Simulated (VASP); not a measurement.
# MnAs: phonons from a supercell

Wanted: whether MnAs is dynamically stable, and its vibrational spectrum. The start is a cell from a database of measured crystal structures.

Method: PBE, spin-polarised from a ferromagnetic start; plane waves and PAW (As, Mn), in VASP 6.6.1.

Most raw output is cut from this account.

The database entry behind the starting cell differs from later determinations by our own check (0.1 to 0.3 % short, probably kX units), so it need not match the best structure at ambient conditions.

## (1) Starting point

The structure is hexagonal, space group P6_3/mmc (No. 194). Conventional cell: a = 3.710 Å, b = 3.710 Å, c = 5.691 Å, α = 90.00°, β = 90.00°, γ = 120.00°. As has 6 Mn at 2.57 Å nearest. Nearest to Mn lie 6 As at 2.57 Å and 2 Mn at 2.85 Å. Farther neighbours are not listed.

As a file:

```xyz
4
Lattice="3.7100 0.0000 0.0000 -1.8550 3.2130 0.0000 0.0000 0.0000 5.6910" Properties=species:S:1:pos:R:3 pbc="T T T"
As    1.8550    1.0710    4.2683
As    0.0000    2.1420    1.4227
Mn    0.0000    0.0000    2.8455
Mn    0.0000    0.0000    0.0000
```

## (2) Relax the host

The later steps need the crystal at this functional's own lattice; a raised cutoff keeps the stress reliable while the cell changes.

The input, INCAR:

```
SYSTEM = MnAs
PREC = Accurate
ENCUT = 360
EDIFF = 1E-06
NELM = 120
ISMEAR = 0
SIGMA = 0.05
LREAL = .FALSE.
ALGO = Normal
GGA = PE
NBANDS = 25
ISPIN = 2
MAGMOM = 0 0 4 4
LASPH = .TRUE.
LMAXMIX = 4
LORBIT = 11
LWAVE = .FALSE.
LCHARG = .FALSE.
KPAR = 4
IBRION = 2
NSW = 40
ISIF = 3
EDIFFG = -0.02
POTIM = 0.4
```

The input, POSCAR:

```
MnAs
1.0
    3.7100000000      0.0000000000      0.0000000000
   -1.8550000000      3.2129542480      0.0000000000
    0.0000000000      0.0000000000      5.6910000000
As Mn
2 2
Direct
    0.6666666667      0.3333333333      0.7500000000
    0.3333333333      0.6666666667      0.2500000000
    0.0000000000      0.0000000000      0.5000000000
    0.0000000000      0.0000000000      0.0000000000
```

The input, KPOINTS:

```
Automatic mesh
0
Gamma
6 6 4
0 0 0
```

PAW data sets: As and Mn (PBE family, release 64).

Started as:

```sh
$ mpirun -np 4 vasp_std
```

Elapsed: 61 s, on 4 MPI ranks of AMD EPYC 7R43, shared host; peak memory 0.64 GiB.

The magnetic state follows from one typed start and may not be the lowest. The k-mesh is coarse for a metal. The data set Mn keeps the semicore shell frozen, which is cheaper and a little less accurate. The run keeps the 24 symmetry operations of its start, so it cannot find a distortion of lower symmetry.

Step by step:

```
step  energy less that of the first step (eV)  largest force (eV/Å)  pressure (GPa)  volume (Å³)
   1                                   0.0000                0.0000           -3.68        67.84
   2                                  -0.0464                0.0000           -1.08        64.82
   3                                  -0.0497                0.0000            0.61        63.68
   4                                  -0.0502                0.0000           -0.09        64.05
   5                                  -0.0502                0.0000            0.04        63.98
```

```
conventional cell, symmetrised  before  after  change
                         a (Å)   3.710  3.654  -1.5 %
                         b (Å)   3.710  3.654  -1.5 %
                         c (Å)   5.691  5.532  -2.8 %
              volume (Å³/atom)   16.96  16.00  -5.7 %
```

The relaxed structure:

```cif
data_structure
_symmetry_space_group_name_H-M 'P 1'
_symmetry_Int_Tables_number 1
_cell_length_a 3.6543
_cell_length_b 3.6543
_cell_length_c 5.5324
_cell_angle_alpha 90.000
_cell_angle_beta 90.000
_cell_angle_gamma 120.000
_cell_volume 63.98
loop_
_atom_site_label
_atom_site_type_symbol
_atom_site_fract_x
_atom_site_fract_y
_atom_site_fract_z
_atom_site_occupancy
As1 As 0.66667 0.33333 0.75000 1
As2 As 0.33333 0.66667 0.25000 1
Mn3 Mn 0.00000 0.00000 0.50000 1
Mn4 Mn 0.00000 0.00000 0.00000 1
```

Numbers from this step:

| Item | Value |
| --- | --- |
| electronic cycles | 45 |
| electrons | 24 |
| free energy (TOTEN) | -28.26 eV |
| energy at zero smearing | -28.26 eV |
| Fermi energy | 6.249 eV |
| pressure | 0.03943 GPa |
| moment of the cell, from the last line of the log | 5.847 μB |
| labelled metallic, from the levels on this mesh | yes |

Spin moment in the PAW sphere by atom:

```
atom  spin moment in the PAW sphere (μB)
 As1                               -0.11
 As2                               -0.11
 Mn3                                2.96
 Mn4                                2.96
```

The run ended after 5 ionic steps, 0.050 eV below its first step, once forces and stress met EDIFFG = -0.02.

## (3) Relax the host again, on a new basis

The volume changed by more than 5 %, so the plane waves of the start no longer fit; a second relaxation removes that error.

INCAR: that of step 2 with these lines changed.

```diff
@@ -20,3 +20,3 @@
 IBRION = 2
-NSW = 40
+NSW = 30
 ISIF = 3
```

The input, POSCAR:

```
MnAs
1.0
    3.6542681024      0.0000000000      0.0000000000
   -1.8271340512      3.1646890089      0.0000000000
    0.0000000000      0.0000000000      5.5324258369
As Mn
2 2
Direct
    0.6666666667      0.3333333333      0.7500000000
    0.3333333333      0.6666666667      0.2500000000
    0.0000000000      0.0000000000      0.5000000000
    0.0000000000      0.0000000000      0.0000000000
```

KPOINTS is that of step 2.

Started as:

```sh
$ mpirun -np 4 vasp_std
```

Elapsed: 18 s, on 4 MPI ranks; peak memory 0.6 GiB.

Little changed from the start: no atom moved by 0.005 Å and no cell edge by 0.1 %.

Numbers from this step:

* electronic cycles: 15
* free energy (TOTEN): -28.25 eV
* energy at zero smearing: -28.25 eV
* pressure: 0.07443 GPa
* moment of the cell, from the last line of the log: 5.848 μB

The start already met the threshold, so nothing moved.

## (4) Tight relaxation

Force constants are second derivatives, so residual forces and stress must first be far smaller than in an ordinary relaxation. Smearing, mesh and cutoff differ from the relaxation before, which can move the cell too.

The input, INCAR:

```
SYSTEM = MnAs
PREC = Accurate
ENCUT = 350
EDIFF = 1E-08
NELM = 120
ISMEAR = 1
SIGMA = 0.2
LREAL = .FALSE.
ALGO = Fast
GGA = PE
NBANDS = 25
ISPIN = 2
MAGMOM = 0 0 4 4
LASPH = .TRUE.
LMAXMIX = 4
LORBIT = 11
LWAVE = .FALSE.
LCHARG = .FALSE.
KPAR = 4
IBRION = 1
NSW = 30
ISIF = 3
EDIFFG = -0.002
POTIM = 0.4
```

POSCAR is that of step 3.

The input, KPOINTS:

```
Automatic mesh
0
Gamma
10 10 6
0 0 0
```

Started as:

```sh
$ mpirun -np 4 vasp_std
```

It took 2.8 min on 4 MPI ranks; peak memory 0.77 GiB.

The steps of the relaxation:

```
step  energy less that of the first step (eV)  largest force (eV/Å)  pressure (GPa)  volume (Å³)
   1                                   0.0000                0.0000           -0.68        63.98
   2                                  -0.0016                0.0000           -0.15        63.48
   3                                  -0.0017                0.0000            0.03        63.33
   4                                  -0.0017                0.0000            0.01        63.35
   5                                  -0.0017                0.0000            0.00        63.37
```

```
conventional cell, symmetrised  before  after  change
                         a (Å)   3.654  3.648  -0.2 %
                         b (Å)   3.654  3.648  -0.2 %
                         c (Å)   5.532  5.498  -0.6 %
              volume (Å³/atom)   16.00  15.84  -1.0 %
```

The relaxed structure:

```cif
data_structure
_symmetry_space_group_name_H-M 'P 1'
_symmetry_Int_Tables_number 1
_cell_length_a 3.6481
_cell_length_b 3.6481
_cell_length_c 5.4979
_cell_angle_alpha 90.000
_cell_angle_beta 90.000
_cell_angle_gamma 120.000
_cell_volume 63.37
loop_
_atom_site_label
_atom_site_type_symbol
_atom_site_fract_x
_atom_site_fract_y
_atom_site_fract_z
_atom_site_occupancy
As1 As 0.66667 0.33333 0.75000 1
As2 As 0.33333 0.66667 0.25000 1
Mn3 Mn 0.00000 0.00000 0.50000 1
Mn4 Mn 0.00000 0.00000 0.00000 1
```

Numbers from this step:

```yaml
electronic_cycles: 66
fermi_energy: 6.350 eV
pressure: -1.08e-4 GPa
moment_of_the_cell_from_the_last_line_of_the_log: 5.606 μB
```

Spin moment in the PAW sphere by atom:

```
atom  spin moment in the PAW sphere (μB)
 As1                               -0.12
 As2                               -0.12
 Mn3                                2.86
 Mn4                                2.86
```

The run ended after 5 ionic steps, 0.002 eV below its first step, once forces and stress met EDIFFG = -0.002.

## (5) Force constants in the supercell

System of this step: MnAs. The cell holds 48 atoms: 24 As and 24 Mn. Cell: a = 8.376 Å, b = 8.376 Å, c = 19.794 Å, α = 123.2°, β = 123.2°, γ = 97.9°. It derives from MnAs.

Each independent atom is moved by 0.015 Å both ways; the forces give the force constants out to half the supercell.

The input, INCAR:

```
SYSTEM = MnAs
PREC = Accurate
ENCUT = 350
EDIFF = 1E-07
NELM = 120
ISMEAR = 1
SIGMA = 0.2
LREAL = Auto
ALGO = Fast
GGA = PE
NBANDS = 236
ISPIN = 2
MAGMOM = 0 0 0 0 0 0 0 0 0 0 0 0 0 0 0 0 0 0 0 0 0 0 0 0 4 4 4 4 4 4 4 4 4 4 4 4 4 4 4 4 4 4 4 4 4 4 4 4
LASPH = .TRUE.
LMAXMIX = 4
LWAVE = .FALSE.
LCHARG = .FALSE.
KPAR = 4
IBRION = 6
NSW = 1
NFREE = 2
POTIM = 0.015
ISIF = 0
ADDGRID = .TRUE.
```

The input, POSCAR:

```
MnAs
1.0
   -5.4721654894      3.1593562183      5.4978960079
    5.4721654894     -3.1593562183      5.4978960079
    5.4721654896      9.4780686549    -16.4936880237
As Mn
24 24
Direct
    0.5416666666      0.7083333334      0.1666666667
    0.0416666667      0.2083333334      0.1666666667
    0.0416666667      0.7083333334      0.3333333333
    0.5416666666      0.2083333334      0.3333333333
    0.5416666667      0.7083333334      0.5000000000
    0.0416666667      0.2083333334      0.5000000000
    0.0416666667      0.7083333334      0.6666666667
    0.5416666666      0.2083333334      0.6666666667
    0.5416666666      0.7083333334      0.8333333333
    0.0416666666      0.2083333334      0.8333333333
    0.0416666666      0.7083333334      0.0000000000
    0.5416666666      0.2083333334      0.0000000000
    0.4583333334      0.2916666667      0.1666666667
    0.9583333333      0.7916666667      0.1666666667
    0.9583333334      0.2916666667      0.3333333333
    0.4583333333      0.7916666667      0.3333333333
    0.4583333334      0.2916666667      0.5000000000
    0.9583333334      0.7916666667      0.5000000000
    0.9583333334      0.2916666667      0.6666666667
    0.4583333333      0.7916666667      0.6666666667
    0.4583333333      0.2916666667      0.8333333333
    0.9583333334      0.7916666667      0.8333333333
    0.9583333334      0.2916666667      0.0000000000
    0.4583333334      0.7916666667      0.0000000000
    0.2500000000      0.2500000000      0.0000000000
    0.7500000000      0.7500000000      0.0000000000
    0.7500000000      0.2500000000      0.1666666667
    0.2500000000      0.7500000000      0.1666666667
    0.2500000000      0.2500000000      0.3333333333
    0.7500000000      0.7500000000      0.3333333333
    0.7500000000      0.2500000000      0.5000000000
    0.2500000000      0.7500000000      0.5000000000
    0.2500000000      0.2500000000      0.6666666667
    0.7500000000      0.7500000000      0.6666666667
    0.7500000000      0.2500000000      0.8333333333
    0.2500000000      0.7500000000      0.8333333333
    0.0000000000      0.0000000000      0.0000000000
    0.5000000000      0.5000000000      0.0000000000
    0.5000000000      0.0000000000      0.1666666667
    0.0000000000      0.5000000000      0.1666666667
    0.0000000000      0.0000000000      0.3333333333
    0.5000000000      0.5000000000      0.3333333333
    0.5000000000      0.0000000000      0.5000000000
    0.0000000000      0.5000000000      0.5000000000
    0.0000000000      0.0000000000      0.6666666667
    0.5000000000      0.5000000000      0.6666666667
    0.5000000000      0.0000000000      0.8333333333
    0.0000000000      0.5000000000      0.8333333333
```

The input, KPOINTS:

```
Automatic mesh
0
Gamma
6 6 6
0 0 0
```

Started as:

```sh
$ mpirun -np 4 vasp_std
```

The job ended after 3.4 h (4 MPI ranks).

The run was stopped at its time limit, so it gives no result of its own.

## (6) Modes at the zone centre

System of this step: MnAs. The structure is hexagonal, space group P6_3/mmc (No. 194). The conventional cell has a = 3.648 Å, b = 3.648 Å, c = 5.498 Å, α = 90.00°, β = 90.00°, γ = 120.00°. Nearest to As lie 6 Mn at 2.52 Å. Nearest to Mn lie 6 As at 2.52 Å and 2 Mn at 2.75 Å. Farther neighbours are not listed.

The input, INCAR:

```
SYSTEM = MnAs
PREC = Accurate
ENCUT = 350
EDIFF = 1E-07
NELM = 120
ISMEAR = 1
SIGMA = 0.2
LREAL = Auto
ALGO = Fast
GGA = PE
NBANDS = 25
ISPIN = 2
MAGMOM = 0 0 4 4
LASPH = .TRUE.
LMAXMIX = 4
LWAVE = .FALSE.
LCHARG = .FALSE.
IBRION = 6
NSW = 1
NFREE = 2
POTIM = 0.015
ISIF = 0
ADDGRID = .TRUE.
```

The input, POSCAR:

```
MnAs
1.0
    3.6481103263      0.0000000000      0.0000000000
   -1.8240551631      3.1593562183      0.0000000000
    0.0000000000      0.0000000000      5.4978960079
As Mn
2 2
Direct
    0.6666666667      0.3333333333      0.7500000000
    0.3333333333      0.6666666667      0.2500000000
    0.0000000000      0.0000000000      0.5000000000
    0.0000000000      0.0000000000      0.0000000000
```

The input, KPOINTS:

```
Automatic mesh
0
Gamma
7 7 4
0 0 0
```

Started as:

```sh
$ mpirun -np 4 vasp_std
```

It took 5.8 min on 4 MPI ranks; peak memory 0.71 GiB.

The last energy, forces, stress and levels in OUTCAR belong to the last displaced cell, not to the cell of POSCAR.

The modes at Γ (shares of kinetic energy by element, %):

```
mode  frequency (cm⁻¹)  symmetry  As %  Mn %
   1              -0.7  acoustic    57    43
   2              -0.7  acoustic    57    43
   3              -0.1  acoustic    58    42
   4             166.8        Bg   100     0
   5             179.6       E2g   100     0
   6             179.6       E2g   100     0
   7             183.5       E2u     0   100
   8             183.5       E2u     0   100
   9             208.5       A2u    42    58
  10             222.4        Bu     0   100
  11             245.7       E1u    43    57
  12             245.7       E1u    43    57
```

Displacements in mode 4 (166.8 cm⁻¹), the largest set to 1:
```
As1  0.00  0.00 -1.00
As2  0.00  0.00  1.00
Mn3  0.00  0.00  0.00
Mn4  0.00  0.00  0.00
```

Displacements in mode 5 (179.6 cm⁻¹), the largest set to 1:
```
As1  0.27 -1.00  0.00
As2 -0.27  1.00  0.00
Mn3  0.00  0.00  0.00
Mn4  0.00  0.00  0.00
```

## (7) Modes at the zone centre, bad settings

INCAR: that of step 6 with these lines changed.

```diff
@@ -2,3 +2,3 @@
 PREC = Accurate
-ENCUT = 350
+ENCUT = 175
 EDIFF = 1E-07
```

POSCAR is that of step 6.

KPOINTS is that of step 6.

Started as:

```sh
$ mpirun -np 4 vasp_std
```

It took 1.9 min on 4 MPI ranks; peak memory 0.45 GiB; 7.7 min of CPU time.

The fault in the input: cutoff far too low. The run ended without an error.

## (8) Summary of results

* result: none

**Reading.** The session ends without its result: «force constants in the supercell» met its time limit.

[Lines on the potential files, build, host, timing and source positions are cut from VASP's logs without a mark.]

[Logs are printed without paths, hosts, clocks, repeated set-up lines and the standing remarks that a program may print on its own settings, such as how far it seeks lower states.]

[Hosts, paths, dates, database ids (printed as entryN), source tags and the programs' standing remarks are cut or masked in the printed files.]

[Runs that stopped without an error message from VASP are left out.]
